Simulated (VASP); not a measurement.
# KMnF3 (Pm-3m) in VASP: further runs

KMnF3 is run at these levels: r2SCAN; tasks: single point.

All numbers are computed with VASP 6.6.1; they aren't measurements. Logs are shortened: lines on timing, memory, paths and dates and some standing lists are left out, and cuts for length are marked.

### 1 The cell of the first run

Symmetry: Pm-3m, No. 221, cubic system. The conventional cell has a = 4.229 Å, b = 4.229 Å, c = 4.229 Å, α = 90.00°, β = 90.00°, γ = 90.00°. Within 3.9 Å of K (site symmetry m-3m) lie 12 F at 2.99 Å and 8 Mn at 3.66 Å. Mn (site symmetry m-3m) has 6 F at 2.11 Å within 2.8 Å. F (site symmetry 4/mmm) has 2 Mn at 2.11 Å within 2.8 Å.

### 2 Single point, r2SCAN, collinear spin, ferromagnetic start (15.13 Å³/atom)

POSCAR reads:

```
KMnF3
1.0
    4.2289171490      0.0000000000      0.0000000000
    0.0000000000      4.2289171490      0.0000000000
    0.0000000000      0.0000000000      4.2289171490
K Mn F
1 1 3
Direct
    0.5000000000      0.5000000000      0.5000000000
    0.0000000000      0.0000000000      0.0000000000
    0.5000000000      0.0000000000      0.0000000000
    0.0000000000      0.5000000000      0.0000000000
    0.0000000000      0.0000000000      0.5000000000
```

INCAR.step1 reads:

```
SYSTEM = KMnF3
ALGO     = Normal         ! electronic algorithm
EDIFF    = 1E-5           ! SCF threshold, eV
ENCUT    = 660            ! plane-wave cutoff, eV
GGA      = PE             ! functional
GGA_COMPAT= .False.      
ISMEAR   = 0              ! smearing method
ISPIN    = 2              ! spin polarisation
LASPH    = .True.         ! aspherical terms in the spheres
LCHARG   = .False.        ! write CHGCAR
LMAXMIX  = 4              ! l up to which the mixer works
LREAL    = .False.        ! projectors in reciprocal space
LWAVE    = .True.         ! write WAVECAR
MAGMOM   = 0 4.65 0 0 0   ! initial moments
NBANDS   = 34             ! bands
NELM     = 200            ! most SCF steps
PREC     = Accurate       ! precision mode
SIGMA    = 0.02           ! smearing width, eV
```

INCAR.step2 reads:

```
SYSTEM = KMnF3
ALGO     = Normal         ! electronic algorithm
EDIFF    = 1E-6           ! SCF threshold, eV
ENCUT    = 660            ! plane-wave cutoff, eV
GGA_COMPAT= .False.      
ISIF     = 2              ! what is computed and relaxed
ISMEAR   = 0              ! smearing method
ISPIN    = 2              ! spin polarisation
ISTART   = 1            
LASPH    = .True.         ! aspherical terms in the spheres
LCHARG   = .False.        ! write CHGCAR
LMAXMIX  = 4              ! l up to which the mixer works
LMIXTAU  = .True.       
LORBIT   = 11             ! projections on sites
LREAL    = .False.        ! projectors in reciprocal space
LWAVE    = .False.        ! write WAVECAR
MAGMOM   = 0 4.65 0 0 0   ! initial moments
METAGGA  = R2SCAN         ! meta-GGA
NBANDS   = 34             ! bands
NELM     = 200            ! most SCF steps
PREC     = Accurate       ! precision mode
SIGMA    = 0.02           ! smearing width, eV
```

KPOINTS reads:

```
k-points
0
Gamma
  6 6 6
  0 0 0
```

Potentials or basis: VASP PAW PBE potentials, release 64 (K_sv, Mn_pv, F).

Started as:

```bash
$ cat potpaw_PBE.64/K_sv/POTCAR potpaw_PBE.64/Mn_pv/POTCAR potpaw_PBE.64/F/POTCAR > POTCAR
$ cp INCAR.step1 INCAR
$ mpirun -np 1 vasp_std > vasp.out
$ cp INCAR.step2 INCAR
$ mpirun -np 1 vasp_std > vasp.out
```

OUTCAR:

```text
SYSTEM = KMnF3
   EDIFF = 1E-6
   ENCUT = 660
   ISIF = 2
   ISMEAR = 0
   ISPIN = 2
   ISTART = 1
   LASPH = .True.
   LORBIT = 11
   LREAL = .False.
   METAGGA = R2SCAN
   NELM = 200
   PREC = Accurate

 ion  position               nearest neighbor table
   1  0.500  0.500  0.500-
   2  0.000  0.000  0.000-   3 2.11   4 2.11   5 2.11   5 2.11   4 2.11   3 2.11
   3  0.500  0.000  0.000-   2 2.11   2 2.11
   4  0.000  0.500  0.000-   2 2.11   2 2.11
   5  0.000  0.000  0.500-   2 2.11   2 2.11

  LATTYP: Found a simple cubic cell.
 ALAT       =     4.2289171490

  Lattice vectors:

 A1 = (   4.2289171490,   0.0000000000,   0.0000000000)
 A2 = (   0.0000000000,   4.2289171490,   0.0000000000)
 A3 = (   0.0000000000,   0.0000000000,   4.2289171490)

Analysis of symmetry for initial positions (statically):
=====================================================================
 Subroutine PRICEL returns:
 Original cell was already a primitive cell.

 Routine SETGRP: Setting up the symmetry group for a
 simple cubic supercell.

 Subroutine GETGRP returns: Found 48 space group operations
 (whereof 48 operations were pure point group operations)
 out of a pool of 48 trial point group operations.

The static configuration has the point symmetry O_h .

Analysis of symmetry for dynamics (positions and initial velocities):
=====================================================================
 Subroutine PRICEL returns:
 Original cell was already a primitive cell.

 Routine SETGRP: Setting up the symmetry group for a
 simple cubic supercell.

 Subroutine GETGRP returns: Found 48 space group operations
 (whereof 48 operations were pure point group operations)
 out of a pool of 48 trial point group operations.

The dynamic configuration has the point symmetry O_h .

Analysis of structural, dynamic, and magnetic symmetry:
=====================================================================
 Subroutine PRICEL returns:
 Original cell was already a primitive cell.

 Routine SETGRP: Setting up the symmetry group for a
 simple cubic supercell.

 Subroutine GETGRP returns: Found 48 space group operations
 (whereof 48 operations were pure point group operations)
 out of a pool of 48 trial point group operations.

The overall configuration has the point symmetry O_h .

 Subroutine INISYM returns: Found 48 space group operations
 (whereof 48 operations are pure point group operations),
 and found     1 'primitive' translations

----------------------------------------------------------------------------------------

                                     Primitive cell

  volume of cell :      75.6289

  direct lattice vectors                    reciprocal lattice vectors
     4.228917149  0.000000000  0.000000000     0.236467153  0.000000000  0.000000000
     0.000000000  4.228917149  0.000000000     0.000000000  0.236467153  0.000000000
     0.000000000  0.000000000  4.228917149     0.000000000  0.000000000  0.236467153

  length of vectors
     4.228917149  4.228917149  4.228917149     0.236467153  0.236467153  0.236467153

  position of ions in fractional coordinates (direct lattice)
     0.500000000  0.500000000  0.500000000
     0.000000000  0.000000000  0.000000000
     0.500000000  0.000000000  0.000000000
     0.000000000  0.500000000  0.000000000
     0.000000000  0.000000000  0.500000000

  ion indices of the primitive-cell ions
   primitive index   ion index
                 1           1
                 2           2
                 3           3
                 4           4
                 5           5

----------------------------------------------------------------------------------------

 KPOINTS: k-points

Automatic generation of k-mesh.
 Grid dimensions read from file:
 generate k-points for:    6    6    6

 Generating k-lattice:

  Cartesian coordinates                     Fractional coordinates (reciprocal lattice)
     0.039411192  0.000000000  0.000000000     0.166666667  0.000000000  0.000000000
     0.000000000  0.039411192  0.000000000     0.000000000  0.166666667  0.000000000
     0.000000000  0.000000000  0.039411192     0.000000000  0.000000000  0.166666667

  Length of vectors
     0.039411192  0.039411192  0.039411192

  Shift w.r.t. Gamma in fractional coordinates (k-lattice)
     0.000000000  0.000000000  0.000000000

 Subroutine IBZKPT returns following result:
 ===========================================

 Found     20 irreducible k-points:

 Following reciprocal coordinates:
            Coordinates               Weight
  0.000000  0.000000  0.000000      1.000000
  0.166667  0.000000  0.000000      6.000000
  0.333333  0.000000  0.000000      6.000000
  0.500000  0.000000  0.000000      3.000000
  0.166667  0.166667  0.000000     12.000000
  0.333333  0.166667  0.000000     24.000000
[... 12 lines left out ...]
  0.500000  0.500000  0.333333      6.000000
  0.500000  0.500000  0.500000      1.000000
   k-points           NKPTS =     20   k-points in BZ     NKDIM =     20   number of bands    NBANDS=     34
   number of dos      NEDOS =    301   number of ions     NIONS =      5
   total plane-waves  NPLWV =  46656
   dimension x,y,z NGX =    36 NGY =   36 NGZ =   36
   dimension x,y,z NGXF=    72 NGYF=   72 NGZF=   72
   ions per type =               1   1   3
   NGX,Y,Z   is equivalent  to a cutoff of  14.15, 14.15, 14.15 a.u.
   NGXF,Y,Z  is equivalent  to a cutoff of  28.30, 28.30, 28.30 a.u.
 SYSTEM =  KMnF3
   PREC   = accura    normal or accurate (medium, high low for compatibility)
   ISTART =      1    job   : 0-new  1-cont  2-samecut
   ICHARG =      0    charge: 1-file 2-atom 10-const
   ISPIN  =      2    spin polarized calculation?
   LNONCOLLINEAR =      F non collinear calculations
   LSORBIT =      F    spin-orbit coupling
   LASPH  =      T    aspherical Exc in radial PAW
   ENCUT  =  660.0 eV  48.51 Ry    6.96 a.u.   8.86  8.86  8.86*2*pi/ulx,y,z
   NELM   =    200;   NELMIN=  2; NELMDL=  0     # of ELM steps
   EDIFF  = 0.1E-05   stopping-criterion for ELM
   LREAL  =      F    real-space projection
   EDIFFG = 0.1E-04   stopping-criterion for IOM
   NSW    =      0    number of steps for IOM
   IBRION =     -1    ionic relax: 0-MD 1-quasi-New 2-CG
   NFREE  =      0    steps in history (QN), initial steepest desc. (CG)
   ISIF   =      2    stress and relaxation
   ISYM   =      2    0-nonsym 1-usesym 2-fastsym
   POTIM  = 0.5000    time-step for ionic-motion
   TEBEG  =    0.0;   TEEND  =   0.0 temperature during run
   PSTRESS=    0.0 pullay stress
   NELECT =      43.0000    total number of electrons
   NUPDOWN=      -1.0000    fix difference up-down
   EMIN   =  10.00;   EMAX   =-10.00  energy-range for DOS
   EFERMI =   0.00;   METHOD = LEGACY
   ISMEAR =     0;   SIGMA  =   0.02  broadening in eV -4-tet -1-fermi 0-gaus
   EFERMI_NEDOS =   21; number of points for ismear=-14 and -15
   IALGO  =     38    algorithm
   IMIX   =      4    mixing-type and parameters
     AMIX     =   0.40;   BMIX     =  1.00
     AMIX_MAG =   1.60;   BMIX_MAG =  1.00
  volume/ion in A,a.u.               =      15.13       102.07
  Fermi-wavevector in a.u.,A,eV,Ry     =   1.356236  2.562914 25.026216  1.839375
  Thomas-Fermi vector in A             =   2.483256
   LORBIT       =     11    0 simple, 1 ext, 2 COOP (PROOUT), +10 PAW based schemes
   METAGGA = R2SCAN    functional components
   LHFCALC =     F    Hartree Fock is set to
   AEXX    =    0.0000 exact exchange contribution
   IVDW    =     0    specifies the selected vdW correction
   LEPSILON=     F    determine dielectric tensor
   LRPA    =     F    only Hartree local field effects (RPA)
 spin polarized calculation
 Gauss-broadening in eV      SIGMA  =   0.02
  energy-cutoff  :      660.00
  volume of cell :       75.63
 maximum number of plane-waves:      2945
 NGX is ok and might be reduce to    36
   NGX = 17   NGY = 17   NGZ = 17

 number of electron      43.0000065 magnetization       5.0000009

 Free energy of the ion-electron system (eV)
  ---------------------------------------------------
  ext. energy  EPLUGINS =         0.00000000
  ---------------------------------------------------
  free energy    TOTEN  =       -45.10698491 eV

  energy without entropy =      -45.10698491  energy(sigma->0) =      -45.10698491

 E-fermi :   2.2949     XC(G=0):  -9.8132

 val. band max:        2.1863200792   @ k =   0.5000   0.5000   0.5000
 cond. band min:       4.2804625882   @ k =   0.0000   0.0000   0.0000
 fundamental gap:      2.0941425090
 Fermi energy:         2.2948641764

 spin component 1

 k-point     1 :       0.0000    0.0000    0.0000
  band No.  band energies     occupation
      1     -49.9286      1.00000
      2     -49.9286      1.00000
      3     -49.9286      1.00000
      4     -29.3471      1.00000
      5     -23.2984      1.00000
      6     -22.9213      1.00000
[... 709 lines left out ...]
     32      12.2747      0.00000
     33      12.2747      0.00000
 Fermi energy:         2.2948641764

 spin component 2

 k-point     1 :       0.0000    0.0000    0.0000
  band No.  band energies     occupation
      1     -43.4127      1.00000
      2     -43.4127      1.00000
      3     -43.4127      1.00000
      4     -29.3478      1.00000
      5     -23.1439      1.00000
      6     -22.7630      1.00000
[... 709 lines left out ...]
     32      12.5579      0.00000
     33      12.5579      0.00000
 [bands above 33 left out]

------------------------ aborting loop because EDIFF is reached ----------------------------------------

  FORCE on cell =-STRESS in cart. coord.  units (eV):
  Direction    XX          YY          ZZ          XY          YZ          ZX
  --------------------------------------------------------------------------------------
  -------------------------------------------------------------------------------------
  Total       -1.0631150     -1.0631150     -1.0631150      0.0000000     -0.0000000      0.0000000
  in kB      -22.5218113    -22.5218113    -22.5218113      0.0000000     -0.0000000      0.0000000
  external PRESSURE =     -22.5218113 kB  Pullay stress =       0.0000000 kB

 VOLUME and BASIS-vectors are now :
 -----------------------------------------------------------------------------
  energy-cutoff  :      660.00
  volume of cell :       75.63
      direct lattice vectors                 reciprocal lattice vectors
     4.228917149  0.000000000  0.000000000     0.236467153  0.000000000  0.000000000
     0.000000000  4.228917149  0.000000000     0.000000000  0.236467153  0.000000000
     0.000000000  0.000000000  4.228917149     0.000000000  0.000000000  0.236467153

 POSITION                                       TOTAL-FORCE (eV/Angst)
 -----------------------------------------------------------------------------------
      2.11446      2.11446      2.11446         0.000000      0.000000      0.000000
      0.00000      0.00000      0.00000         0.000000      0.000000      0.000000
      2.11446      0.00000      0.00000         0.000000      0.000000      0.000000
      0.00000      2.11446      0.00000         0.000000      0.000000      0.000000
      0.00000      0.00000      2.11446         0.000000      0.000000      0.000000
 -----------------------------------------------------------------------------------
    total drift:                                0.000000      0.000000     -0.000000

  FREE ENERGIE OF THE ION-ELECTRON SYSTEM (eV)
  ---------------------------------------------------
  free  energy   TOTEN  =       -45.1069849080 eV

  energy  without entropy=      -45.1069849080  energy(sigma->0) =      -45.10698491

 total charge

# of ion       s       p       d       tot
------------------------------------------
    1        1.953   5.675   0.015   7.644
    2        0.168   6.144   4.950  11.262
    3        1.730   4.392   0.000   6.123
    4        1.730   4.392   0.000   6.123
    5        1.730   4.392   0.000   6.123
--------------------------------------------------
tot          7.312  24.997   4.965  37.274

 magnetization (x)

# of ion       s       p       d       tot
------------------------------------------
    1       -0.000  -0.000   0.000  -0.000
    2        0.023   0.021   4.584   4.629
    3        0.007   0.052   0.000   0.058
    4        0.007   0.052   0.000   0.058
    5        0.007   0.052   0.000   0.058
--------------------------------------------------
tot          0.042   0.176   4.585   4.803
```

Wall time 2.8 min (1 thread of Intel Xeon 6975P-C (Granite Rapids), shared host); peak memory 0.33 GiB.

What came out:

```yaml
Free_energy: -45.1070 eV
Pressure: -2.3 GPa
Band_gap_on_the_k_mesh: 2.09 eV (least direct gap 3.54 eV)
Net_moment: 5.00 μB per cell
Site_moments: K -0.00; Mn +4.63; F +0.06 μB
Valence_electrons_inside_the_program's_atomic_spheres: K 7.64; Mn 11.26; F 6.12
```

Caveat: the PAW data sets were made with another functional, which shifts forces and pressure a little; a cell with one magnetic atom can't hold antiferromagnetic order, which such compounds often take. A k mesh can miss the band edges.

### 3 Single point, r2SCAN, collinear spin, ferromagnetic start (15.57 Å³/atom)

This run uses another cell than the first one, of 15.57 Å³/atom.

POSCAR: that of step 2 with these lines changed.

```diff
@@ -2,5 +2,5 @@
 1.0
-    4.2289171490      0.0000000000      0.0000000000
-    0.0000000000      4.2289171490      0.0000000000
-    0.0000000000      0.0000000000      4.2289171490
+    4.2695823085      0.0000000000      0.0000000000
+    0.0000000000      4.2695823085      0.0000000000
+    0.0000000000      0.0000000000      4.2695823085
 K Mn F
```

INCAR.step1 reads:

```
ALGO     = Normal         # electronic algorithm
EDIFF    = 1E-5           # SCF threshold, eV
ENCUT    = 660            # plane-wave cutoff, eV
GGA      = PE             # functional
GGA_COMPAT= False        
ISMEAR   = 0              # smearing method
ISPIN    = 2              # spin polarisation
LASPH    = True           # aspherical terms in the spheres
LCHARG   = False          # write CHGCAR
LMAXMIX  = 4              # l up to which the mixer works
LREAL    = False          # projectors in reciprocal space
LWAVE    = True           # write WAVECAR
MAGMOM   = 0 4.65 0 0 0   # initial moments
NBANDS   = 34             # bands
NELM     = 200            # most SCF steps
PREC     = Accurate       # precision mode
SIGMA    = 0.02           # smearing width, eV
```

INCAR.step2 reads:

```
ALGO     = Normal         # electronic algorithm
EDIFF    = 1E-6           # SCF threshold, eV
ENCUT    = 660            # plane-wave cutoff, eV
GGA_COMPAT= False        
ISIF     = 2              # what is computed and relaxed
ISMEAR   = 0              # smearing method
ISPIN    = 2              # spin polarisation
ISTART   = 1            
LASPH    = True           # aspherical terms in the spheres
LCHARG   = False          # write CHGCAR
LMAXMIX  = 4              # l up to which the mixer works
LMIXTAU  = True         
LORBIT   = 11             # projections on sites
LREAL    = False          # projectors in reciprocal space
LWAVE    = False          # write WAVECAR
MAGMOM   = 0 4.65 0 0 0   # initial moments
METAGGA  = R2SCAN         # meta-GGA
NBANDS   = 34             # bands
NELM     = 200            # most SCF steps
PREC     = Accurate       # precision mode
SIGMA    = 0.02           # smearing width, eV
```

KPOINTS reads:

```
k-points
0
Gamma
  6 6 6
```

Potentials or basis: VASP PAW PBE potentials, release 64 (K_sv, Mn_pv, F).

Started as:

```bash
$ cat potpaw_PBE.64/K_sv/POTCAR potpaw_PBE.64/Mn_pv/POTCAR potpaw_PBE.64/F/POTCAR > POTCAR
$ cp INCAR.step1 INCAR
$ mpirun -np 1 vasp_std > vasp.out
$ cp INCAR.step2 INCAR
$ mpirun -np 1 vasp_std > vasp.out
```

Wall time 2.8 min (1 thread of Intel Xeon 6975P-C (Granite Rapids), shared host); peak memory 0.32 GiB.

It converged, with:

```yaml
Free_energy: -45.0699 eV
Pressure: -3.9 GPa
Band_gap_on_the_k_mesh: 2.15 eV (least direct gap 3.64 eV)
Net_moment: 5.00 μB per cell
Site_moments: K -0.00; Mn +4.63; F +0.06 μB
Valence_electrons_inside_the_program's_atomic_spheres: K 7.64; Mn 11.23; F 6.12
```

Levels at points of the mesh, in eV from the valence-band top:
Spin up:
```
           k point  band 20  band 21  band 22  band 23  band 24  band 25  band 26  band 27  band 28  band 29
(0.00, 0.00, 0.00)    -2.54    -2.54    -2.54    -2.03    -2.03     2.15     6.22     6.22     8.41     8.60
(0.50, 0.00, 0.00)    -2.53    -2.02    -2.02    -2.02    -1.01     4.99     5.32     7.01     8.38     8.38
(0.50, 0.50, 0.00)    -2.01    -2.01    -1.76    -1.60     0.00     6.08     7.20     7.37     7.37     8.79
(0.50, 0.50, 0.50)    -1.75    -1.75    -1.75     0.00     0.00     6.13     6.13     6.13     8.82     9.04
```
Spin down:
| k point | band 15 | band 16 | band 17 | band 18 | band 19 | band 20 | band 21 | band 22 | band 23 | band 24 |
| --- | --- | --- | --- | --- | --- | --- | --- | --- | --- | --- |
| (0.00, 0.00, 0.00) | -4.73 | -4.73 | -4.58 | -4.58 | -4.58 | 2.89 | 3.18 | 3.18 | 3.18 | 3.96 |
| (0.50, 0.00, 0.00) | -5.00 | -5.00 | -4.88 | -4.69 | -4.69 | 3.25 | 3.65 | 3.65 | 4.00 | 4.30 |
| (0.50, 0.50, 0.00) | -5.09 | -5.09 | -4.97 | -4.97 | -4.27 | 3.64 | 3.64 | 3.96 | 4.14 | 5.46 |
| (0.50, 0.50, 0.50) | -5.73 | -5.73 | -4.26 | -4.26 | -4.26 | 3.99 | 3.99 | 3.99 | 5.46 | 5.46 |

Caveat: the cell stands under tension; the PAW data sets were made with another functional, which shifts forces and pressure a little; a cell with one magnetic atom can't hold antiferromagnetic order, which such compounds often take. r2SCAN opens gaps a little over a GGA but as a rule still falls short of measured ones.

(Continued in part 2 of 2.)
